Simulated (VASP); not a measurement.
# Ta2O5 (Pmmm) in VASP: further runs

Ta2O5 is run at these levels: PBEsol; tasks: single point.

All numbers are computed with VASP 6.6.1; they aren't measurements. Logs are shortened: lines on timing, memory, paths and dates and some standing lists are left out, and cuts for length are marked.

**1. The cell of the first run**

The structure is orthorhombic, space group Pmmm (No. 47). The conventional cell has a = 3.707 Å, b = 3.909 Å, c = 6.665 Å, α = 90.00°, β = 90.00°, γ = 90.00°. Ta (site symmetry mmm) has 6 O at 1.95 to 2.21 Å within 2.6 Å. Within 2.5 Å of Ta (site symmetry mmm) lie 6 O at 1.85 to 2.13 Å. O (site symmetry mm2) has 3 Ta at 2.13 to 2.21 Å and 9 O at 2.40 to 2.95 Å within 3.0 Å. Within 2.6 Å of O (site symmetry mmm) lie 2 Ta at 1.95 Å. Within 2.5 Å of O (site symmetry mmm) lie 2 Ta at 1.85 Å. Within 2.7 Å of O (site symmetry mmm) lie 2 Ta at 1.95 Å and 4 O at 2.69 Å.

**2. Single point, PBEsol (13.80 Å³/atom)**

INCAR

```
  PREC = Accurate
  ENCUT = 520
  EDIFF = 1E-7
  ISMEAR = 0
  SIGMA = 0.02
  LREAL = False
  LASPH = True
  NELM = 60
  ALGO = Normal
  ISIF = 2
  LWAVE = False
  LCHARG = False
  GGA = PS
  NBANDS = 35
```

KPOINTS

```
Automatic mesh
0
Gamma
  10 10 6
```

POSCAR

```
Ta2O5
1.0
    3.7070388127      0.0000000000      0.0000000000
    0.0000000000      3.9088126387      0.0000000000
    0.0000000000      0.0000000000      6.6651618532
Ta O
2 5
Direct
    0.5000000000      0.0000000000      0.5000000000
    0.0000000000      0.0000000000      0.0000000000
    0.0000000000      0.0000000000      0.3200960947
    0.0000000000      0.0000000000      0.6799039053
    0.5000000000      0.5000000000      0.5000000000
    0.5000000000      0.0000000000      0.0000000000
    0.0000000000      0.5000000000      0.0000000000
```

Potentials or basis: VASP PAW PBE potentials, release 64 (Ta_pv, O).

Launch:

```bash
> cat potpaw_PBE.64/Ta_pv/POTCAR potpaw_PBE.64/O/POTCAR > POTCAR
> mpirun -np 1 vasp_std > vasp.out
```

OUTCAR:

```text
PREC = Accurate
   ENCUT = 520
   EDIFF = 1E-7
   ISMEAR = 0
   LREAL = False
   LASPH = True
   NELM = 60
   ISIF = 2
   GGA = PS

 ion  position               nearest neighbor table
   1  0.500  0.000  0.500-   5 1.95   5 1.95   3 2.21   4 2.21   3 2.21   4 2.21
   2  0.000  0.000  0.000-   6 1.85   6 1.85   7 1.95   7 1.95   3 2.13   4 2.13
   3  0.000  0.000  0.320-   2 2.13   1 2.21   1 2.21
   4  0.000  0.000  0.680-   2 2.13   1 2.21   1 2.21
   5  0.500  0.500  0.500-   1 1.95   1 1.95
   6  0.500  0.000  0.000-   2 1.85   2 1.85
   7  0.000  0.500  0.000-   2 1.95   2 1.95

  LATTYP: Found a simple orthorhombic cell.
 ALAT       =     3.7070388127
 B/A-ratio  =     1.0544299200
 C/A-ratio  =     1.7979746612

  Lattice vectors:

 A1 = (   3.7070388127,   0.0000000000,   0.0000000000)
 A2 = (   0.0000000000,   3.9088126387,   0.0000000000)
 A3 = (   0.0000000000,   0.0000000000,   6.6651618532)

Analysis of symmetry for initial positions (statically):
=====================================================================
 Subroutine PRICEL returns:
 Original cell was already a primitive cell.

 Routine SETGRP: Setting up the symmetry group for a
 simple orthorhombic supercell.

 Subroutine GETGRP returns: Found  8 space group operations
 (whereof  8 operations were pure point group operations)
 out of a pool of  8 trial point group operations.

The static configuration has the point symmetry D_2h.

Analysis of symmetry for dynamics (positions and initial velocities):
=====================================================================
 Subroutine PRICEL returns:
 Original cell was already a primitive cell.

 Routine SETGRP: Setting up the symmetry group for a
 simple orthorhombic supercell.

 Subroutine GETGRP returns: Found  8 space group operations
 (whereof  8 operations were pure point group operations)
 out of a pool of  8 trial point group operations.

The dynamic configuration has the point symmetry D_2h.

 Subroutine INISYM returns: Found  8 space group operations
 (whereof  8 operations are pure point group operations),
 and found     1 'primitive' translations

----------------------------------------------------------------------------------------

                                     Primitive cell

[... 101 lines left out ...]
   LREAL  =      F    real-space projection
   EDIFFG = 0.1E-05   stopping-criterion for IOM
   NSW    =      0    number of steps for IOM
   IBRION =     -1    ionic relax: 0-MD 1-quasi-New 2-CG
   NFREE  =      0    steps in history (QN), initial steepest desc. (CG)
   ISIF   =      2    stress and relaxation
   ISYM   =      2    0-nonsym 1-usesym 2-fastsym
   POTIM  = 0.5000    time-step for ionic-motion
   TEBEG  =    0.0;   TEEND  =   0.0 temperature during run
   PSTRESS=    0.0 pullay stress
   NELECT =      52.0000    total number of electrons
   NUPDOWN=      -1.0000    fix difference up-down
   EMIN   =  10.00;   EMAX   =-10.00  energy-range for DOS
   EFERMI =   0.00;   METHOD = LEGACY
   ISMEAR =     0;   SIGMA  =   0.02  broadening in eV -4-tet -1-fermi 0-gaus
   EFERMI_NEDOS =   21; number of points for ismear=-14 and -15
   IALGO  =     38    algorithm
   IMIX   =      4    mixing-type and parameters
     AMIX     =   0.40;   BMIX     =  1.00
     AMIX_MAG =   1.60;   BMIX_MAG =  1.00
  volume/ion in A,a.u.               =      13.80        93.11
  Fermi-wavevector in a.u.,A,eV,Ry     =   1.331829  2.516791 24.133576  1.773768
  Thomas-Fermi vector in A             =   2.460810
   LORBIT       =      0    0 simple, 1 ext, 2 COOP (PROOUT), +10 PAW based schemes
   GGA     = PS    functional components
   LHFCALC =     F    Hartree Fock is set to
   AEXX    =    0.0000 exact exchange contribution
   IVDW    =     0    specifies the selected vdW correction
   LEPSILON=     F    determine dielectric tensor
   LRPA    =     F    only Hartree local field effects (RPA)
 non-spin polarized calculation
 Gauss-broadening in eV      SIGMA  =   0.02
  energy-cutoff  :      520.00
  volume of cell :       96.58
 maximum number of plane-waves:      2638
 NGX is ok and might be reduce to    28
   NGX = 13   NGY = 15   NGZ = 25

 number of electron      51.9999981 magnetization

 Free energy of the ion-electron system (eV)
  ---------------------------------------------------
  ext. energy  EPLUGINS =         0.00000000
  ---------------------------------------------------
  free energy    TOTEN  =       -68.71318443 eV

  energy without entropy =      -68.71318443  energy(sigma->0) =      -68.71318443

 E-fermi :   1.9519     XC(G=0): -10.3675

 val. band max:        1.8385843113   @ k =   0.5000   0.5000   0.5000
 cond. band min:       2.0843392913   @ k =   0.5000   0.0000   0.0000
 fundamental gap:      0.2457549799
 Fermi energy:         1.9519321423

 k-point     1 :       0.0000    0.0000    0.0000
  band No.  band energies     occupation
      1     -34.9505      2.00000
      2     -34.6355      2.00000
      3     -34.5617      2.00000
      4     -32.8112      2.00000
      5     -32.6998      2.00000
      6     -32.4786      2.00000
[... 901 lines left out ...]
     34       8.9036      0.00000
     35       9.0305      0.00000

 [... further k-points ...]

------------------------ aborting loop because EDIFF is reached ----------------------------------------

  FORCE on cell =-STRESS in cart. coord.  units (eV):
  Direction    XX          YY          ZZ          XY          YZ          ZX
  --------------------------------------------------------------------------------------
  -------------------------------------------------------------------------------------
  Total       -5.7892460     -5.7396120     -6.2032092      0.0000000      0.0000000      0.0000000
  in kB      -96.0395019    -95.2161097   -102.9068598      0.0000000      0.0000000      0.0000000
  external PRESSURE =     -98.0541571 kB  Pullay stress =       0.0000000 kB

 VOLUME and BASIS-vectors are now :
 -----------------------------------------------------------------------------
  energy-cutoff  :      520.00
  volume of cell :       96.58
      direct lattice vectors                 reciprocal lattice vectors
     3.707038813  0.000000000  0.000000000     0.269757089  0.000000000  0.000000000
     0.000000000  3.908812639  0.000000000     0.000000000  0.255832165  0.000000000
     0.000000000  0.000000000  6.665161853     0.000000000  0.000000000  0.150033866

 POSITION                                       TOTAL-FORCE (eV/Angst)
 -----------------------------------------------------------------------------------
      1.85352      0.00000      3.33258         0.000000      0.000000      0.000000
      0.00000      0.00000      0.00000         0.000000      0.000000      0.000000
      0.00000      0.00000      2.13349        -0.000000     -0.000000     -0.003165
      0.00000      0.00000      4.53167         0.000000     -0.000000      0.003165
      1.85352      1.95441      3.33258         0.000000      0.000000      0.000000
      1.85352      0.00000      0.00000         0.000000      0.000000      0.000000
      0.00000      1.95441      0.00000         0.000000      0.000000      0.000000
 -----------------------------------------------------------------------------------
    total drift:                                0.000000      0.000000      0.000000

  FREE ENERGIE OF THE ION-ELECTRON SYSTEM (eV)
  ---------------------------------------------------
  free  energy   TOTEN  =       -68.7131844285 eV

  energy  without entropy=      -68.7131844285  energy(sigma->0) =      -68.71318443
```

OSZICAR:

```text
N       E                     dE             d eps       ncg     rms          rms(c)
DAV:   1     0.448438327851E+03    0.44844E+03   -0.28923E+04 10096   0.147E+03
DAV:   2    -0.530250802348E+02   -0.50146E+03   -0.48588E+03 12527   0.407E+02
DAV:   3    -0.835741668028E+02   -0.30549E+02   -0.30382E+02 11965   0.103E+02
DAV:   4    -0.839654552549E+02   -0.39129E+00   -0.39058E+00 12426   0.127E+01
DAV:   5    -0.839709057341E+02   -0.54505E-02   -0.54493E-02 11999   0.145E+00    0.447E+01
DAV:   6    -0.694948682962E+02    0.14476E+02   -0.64534E+01 11780   0.483E+01    0.168E+01
DAV:   7    -0.689331300459E+02    0.56174E+00   -0.48805E+00 11980   0.127E+01    0.113E+01
DAV:   8    -0.687628051755E+02    0.17032E+00   -0.84034E-01 11612   0.674E+00    0.212E+00
DAV:   9    -0.687166675681E+02    0.46138E-01   -0.11184E-01 11467   0.224E+00    0.698E-01
DAV:  10    -0.687130547580E+02    0.36128E-02   -0.14426E-02 11729   0.711E-01    0.334E-01
DAV:  11    -0.687131754327E+02   -0.12067E-03   -0.23348E-03 12417   0.337E-01    0.929E-02
DAV:  12    -0.687131581939E+02    0.17239E-04   -0.31414E-04 12339   0.132E-01    0.605E-02
DAV:  13    -0.687131810736E+02   -0.22880E-04   -0.90203E-05 11979   0.582E-02    0.169E-02
DAV:  14    -0.687131837067E+02   -0.26332E-05   -0.12703E-05 12123   0.229E-02    0.842E-03
DAV:  15    -0.687131844873E+02   -0.78063E-06   -0.47413E-06 11152   0.136E-02    0.374E-03
DAV:  16    -0.687131843600E+02    0.12739E-06   -0.72536E-07 12594   0.609E-03    0.160E-03
DAV:  17    -0.687131844285E+02   -0.68553E-07   -0.19783E-07  8955   0.292E-03
   1 F= -.68713184E+02 E0= -.68713184E+02  d E =-.114832E-17
```

It took 16 min on 1 thread of AMD EPYC 7R13, shared host; peak memory 0.44 GiB.

Results:

- Free energy: -68.7132 eV
- Pressure: -9.8 GPa
- Largest force: 0.003 eV/Å
- Band gap on the k mesh: 0.25 eV (least direct gap 0.49 eV)

Forces on the atoms (eV/Å):
```
Ta   0.000  0.000  0.000
Ta   0.000  0.000  0.000
O    0.000  0.000 -0.003
O    0.000  0.000  0.003
O    0.000  0.000  0.000
O    0.000  0.000  0.000
O    0.000  0.000  0.000
```

Levels at points of the mesh, in eV from the valence-band top:
```tsv
k point	band 23	band 24	band 25	band 26	band 27	band 28	band 29	band 30
(0.00, 0.00, 0.00)	-1.70	-1.07	-0.95	-0.71	0.30	0.79	1.12	1.87
(0.50, 0.00, 0.00)	-2.07	-1.61	-1.43	-1.28	0.25	0.42	2.16	2.97
(0.00, 0.50, 0.00)	-2.38	-1.76	-1.55	-0.90	0.52	1.93	3.68	3.69
(0.50, 0.50, 0.00)	-2.33	-1.51	-1.07	0.00	0.49	3.20	3.32	4.09
(0.00, 0.00, 0.50)	-2.11	-1.37	-0.98	-0.72	0.79	0.84	1.40	2.14
(0.50, 0.00, 0.50)	-2.11	-1.55	-1.29	-1.23	0.28	0.67	1.36	2.86
(0.00, 0.50, 0.50)	-2.52	-1.82	-1.56	-1.55	1.02	2.48	3.68	3.70
(0.50, 0.50, 0.50)	-3.22	-2.22	-0.93	0.00	0.75	2.94	3.34	4.04
```

Caveat: the cell stands under tension; the PAW data sets were made with another functional, which shifts forces and pressure a little; spin-orbit coupling is left out, which moves the levels of the heavy elements. A k mesh can miss the band edges.

**3. Single point, PBEsol (12.24 Å³/atom)**

This run uses another cell than the first one, of 12.24 Å³/atom.

INCAR

```
SYSTEM = Ta2O5
PREC = Accurate
ENCUT = 520
EDIFF = 1E-7
ISMEAR = 0
SIGMA = 0.02
LREAL = .False.
LASPH = .True.
NELM = 60
ALGO = Normal
ISIF = 2
LWAVE = .False.
LCHARG = .True.
GGA = PS
LELF = .True.
LVHAR = .True.
NBANDS = 35
```

KPOINTS

```
Automatic mesh
0
Gamma
  10 10 6
  0 0 0
```

POSCAR

```
Ta2O5
1.0
    3.6288805224      0.0000000000      0.0000000000
    0.0000000000      3.8030180269      0.0000000000
    0.0000000000      0.0000000000      6.2058835443
Ta O
2 5
Direct
    0.5000000000      0.0000000000      0.5000000000
    0.0000000000      0.0000000000      0.0000000000
    0.0000000000      0.0000000000      0.3219637340
    0.0000000000      0.0000000000      0.6780362660
    0.5000000000      0.5000000000      0.5000000000
    0.5000000000      0.0000000000      0.0000000000
    0.0000000000      0.5000000000      0.0000000000
```

Potentials or basis: VASP PAW PBE potentials, release 64 (Ta_pv, O).

Launch:

```bash
> cat potpaw_PBE.64/Ta_pv/POTCAR potpaw_PBE.64/O/POTCAR > POTCAR
> mpirun -np 1 vasp_std > vasp.out
```

Wall time 2.6 min (1 thread of Intel Xeon 6975P-C (Granite Rapids), shared host); peak memory 0.43 GiB.

The run converged. Its results:

```yaml
Free_energy: -68.6034 eV
Pressure: 16.0 GPa
Largest_force: 0.025 eV/Å
Band_gap_on_the_k_mesh: 0.32 eV (least direct gap 0.49 eV)
```

Forces on the atoms (eV/Å):
```
Ta   0.000  0.000  0.000
Ta   0.000  0.000  0.000
O    0.000  0.000  0.025
O    0.000  0.000 -0.025
O    0.000  0.000  0.000
O    0.000  0.000  0.000
O    0.000  0.000  0.000
```

Stress tensor (GPa, compression positive):
```
16.26  0.00  0.00
 0.00 16.41  0.00
 0.00  0.00 15.26
```

Levels at points of the mesh, in eV from the valence-band top:
```tsv
k point	band 24	band 25	band 26	band 27	band 28	band 29
(0.00, 0.00, 0.00)	-0.93	-0.76	-0.73	0.48	0.90	1.34
(0.50, 0.00, 0.00)	-1.80	-1.32	-1.11	0.32	0.41	2.65
(0.00, 0.50, 0.00)	-1.51	-1.23	-0.85	0.77	2.28	4.20
(0.50, 0.50, 0.00)	-1.69	-0.98	0.00	0.49	3.79	3.80
(0.00, 0.00, 0.50)	-1.50	-0.78	-0.73	0.92	1.39	1.66
(0.50, 0.00, 0.50)	-1.69	-1.38	-0.97	0.40	0.94	1.59
(0.00, 0.50, 0.50)	-1.75	-1.60	-1.56	1.61	3.00	4.20
(0.50, 0.50, 0.50)	-2.55	-0.96	0.00	1.04	3.60	3.84
```

Caveat: the cell stands under pressure; the PAW data sets were made with another functional, which shifts forces and pressure a little; spin-orbit coupling is left out, which moves the levels of the heavy elements. A k mesh can miss the band edges.

**4. Single point, PBEsol (12.63 Å³/atom)**

This run uses another cell than the first one, of 12.63 Å³/atom.

INCAR

```
PREC = Accurate ; ENCUT = 520
EDIFF = 1E-6 ; ISMEAR = 0
SIGMA = 0.02 ; LREAL = F
LASPH = T ; NELM = 100
ALGO = Normal ; ISIF = 2
LWAVE = F ; LCHARG = T
GGA = PS ; LELF = T
LVHAR = T ; NBANDS = 35
```

KPOINTS

```
Automatic mesh
0
Gamma
  10 10 6
```

POSCAR

```
Ta2O5
1.0
    3.6496549689      0.0000000000      0.0000000000
    0.0000000000      3.8314760614      0.0000000000
    0.0000000000      0.0000000000      6.3201972194
Ta O
2 5
Direct
    0.5000000000      0.0000000000      0.5000000000
    0.0000000000      0.0000000000      0.0000000000
    0.0000000000      0.0000000000      0.3212930269
    0.0000000000      0.0000000000      0.6787069731
    0.5000000000      0.5000000000      0.5000000000
    0.5000000000      0.0000000000      0.0000000000
    0.0000000000      0.5000000000      0.0000000000
```

Launch:

```bash
> cat potpaw_PBE.64/Ta_pv/POTCAR potpaw_PBE.64/O/POTCAR > POTCAR
> mpirun -np 1 vasp_std > vasp.out
```

Wall time 2.4 min (1 thread of Intel Xeon 6975P-C (Granite Rapids), shared host); peak memory 0.43 GiB.

The run converged. Its results:

```
Free energy            : -68.8038 eV
Pressure               : 7.8 GPa
Largest force          : 0.014 eV/Å
Band gap on the k mesh : 0.29 eV (least direct gap 0.47 eV)
```

Forces on the atoms (eV/Å):
```
Ta   0.000  0.000  0.000
Ta   0.000  0.000  0.000
O    0.000  0.000  0.014
O    0.000  0.000 -0.014
O    0.000  0.000  0.000
O    0.000  0.000  0.000
O    0.000  0.000  0.000
```

Stress tensor (GPa, compression positive):
```
8.16 0.00 0.00
0.00 8.28 0.00
0.00 0.00 7.07
```

Levels at points of the mesh, in eV from the valence-band top:
```csv
k point,band 23,band 24,band 25,band 26,band 27,band 28,band 29,band 30
"(0.00, 0.00, 0.00)",-1.67,-1.00,-0.82,-0.73,0.42,0.86,1.26,2.11
"(0.50, 0.00, 0.00)",-2.14,-1.75,-1.32,-1.21,0.29,0.40,2.50,3.46
"(0.00, 0.50, 0.00)",-2.59,-1.58,-1.36,-0.88,0.68,2.18,4.04,4.08
"(0.50, 0.50, 0.00)",-2.33,-1.65,-1.01,0.00,0.47,3.61,3.65,4.57
"(0.00, 0.00, 0.50)",-2.00,-1.46,-0.84,-0.73,0.87,1.22,1.57,2.30
"(0.50, 0.00, 0.50)",-2.28,-1.65,-1.35,-1.05,0.35,0.84,1.52,3.31
"(0.00, 0.50, 0.50)",-2.69,-1.71,-1.63,-1.59,1.42,2.86,4.04,4.10
"(0.50, 0.50, 0.50)",-3.44,-2.48,-0.96,0.00,0.94,3.41,3.69,4.49
```

Caveat: the cell stands under pressure; the PAW data sets were made with another functional, which shifts forces and pressure a little; spin-orbit coupling is left out, which moves the levels of the heavy elements. A k mesh can miss the band edges.

**5. Single point, PBEsol**

This run uses another cell than the first one, of 13.02 Å³/atom.

INCAR

```
ALGO = Normal
EDIFF = 1E-7
ENCUT = 520
GGA = PS
ISIF = 2
ISMEAR = 0
LASPH = True
LCHARG = False
LREAL = False
LWAVE = False
NBANDS = 35
NELM = 100
PREC = Accurate
SIGMA = 0.02
```

KPOINTS

```
k-points
0
Gamma
  10 10 6
```

POSCAR

```
Ta2O5
1.0
    3.6700253204      0.0000000000      0.0000000000
    0.0000000000      3.8590293328      0.0000000000
    0.0000000000      0.0000000000      6.4332389322
Ta O
2 5
Direct
    0.5000000000      0.0000000000      0.5000000000
    0.0000000000      0.0000000000      0.0000000000
    0.0000000000      0.0000000000      0.3207405703
    0.0000000000      0.0000000000      0.6792594297
    0.5000000000      0.5000000000      0.5000000000
    0.5000000000      0.0000000000      0.0000000000
    0.0000000000      0.5000000000      0.0000000000
```

Launch:

```bash
> cat potpaw_PBE.64/Ta_pv/POTCAR potpaw_PBE.64/O/POTCAR > POTCAR
> mpirun -np 1 vasp_std > vasp.out
```

Wall time 3.5 min (1 thread of Intel Xeon 6975P-C (Granite Rapids), shared host); peak memory 0.45 GiB.

Results (log left out):

```yaml
Free_energy: -68.8761 eV
Pressure: 0.9 GPa
Largest_force: 0.009 eV/Å
Band_gap_on_the_k_mesh: 0.26 eV (least direct gap 0.47 eV)
```

Forces on the atoms (eV/Å):
```
Ta   0.000  0.000  0.000
Ta   0.000  0.000  0.000
O    0.000  0.000  0.009
O    0.000  0.000 -0.009
O    0.000  0.000  0.000
O    0.000  0.000  0.000
O    0.000  0.000  0.000
```

Stress tensor (GPa, compression positive):
```
1.20 0.00 0.00
0.00 1.27 0.00
0.00 0.00 0.27
```

Levels at points of the mesh, in eV from the valence-band top:
| k point | band 24 | band 25 | band 26 | band 27 | band 28 | band 29 |
| --- | --- | --- | --- | --- | --- | --- |
| (0.00, 0.00, 0.00) | -1.04 | -0.87 | -0.72 | 0.36 | 0.82 | 1.20 |
| (0.50, 0.00, 0.00) | -1.70 | -1.31 | -1.29 | 0.26 | 0.40 | 2.37 |
| (0.00, 0.50, 0.00) | -1.65 | -1.45 | -0.89 | 0.61 | 2.09 | 3.90 |
| (0.50, 0.50, 0.00) | -1.61 | -1.04 | 0.00 | 0.47 | 3.45 | 3.52 |
| (0.00, 0.00, 0.50) | -1.43 | -0.90 | -0.73 | 0.84 | 1.07 | 1.50 |
| (0.50, 0.00, 0.50) | -1.62 | -1.33 | -1.13 | 0.31 | 0.76 | 1.45 |
| (0.00, 0.50, 0.50) | -1.70 | -1.67 | -1.58 | 1.26 | 2.73 | 3.90 |
| (0.50, 0.50, 0.50) | -2.40 | -0.95 | 0.00 | 0.85 | 3.23 | 3.55 |

Caveat: the PAW data sets were made with another functional, which shifts forces and pressure a little; spin-orbit coupling is left out, which moves the levels of the heavy elements.

(Part 1 of 2 ends here.)
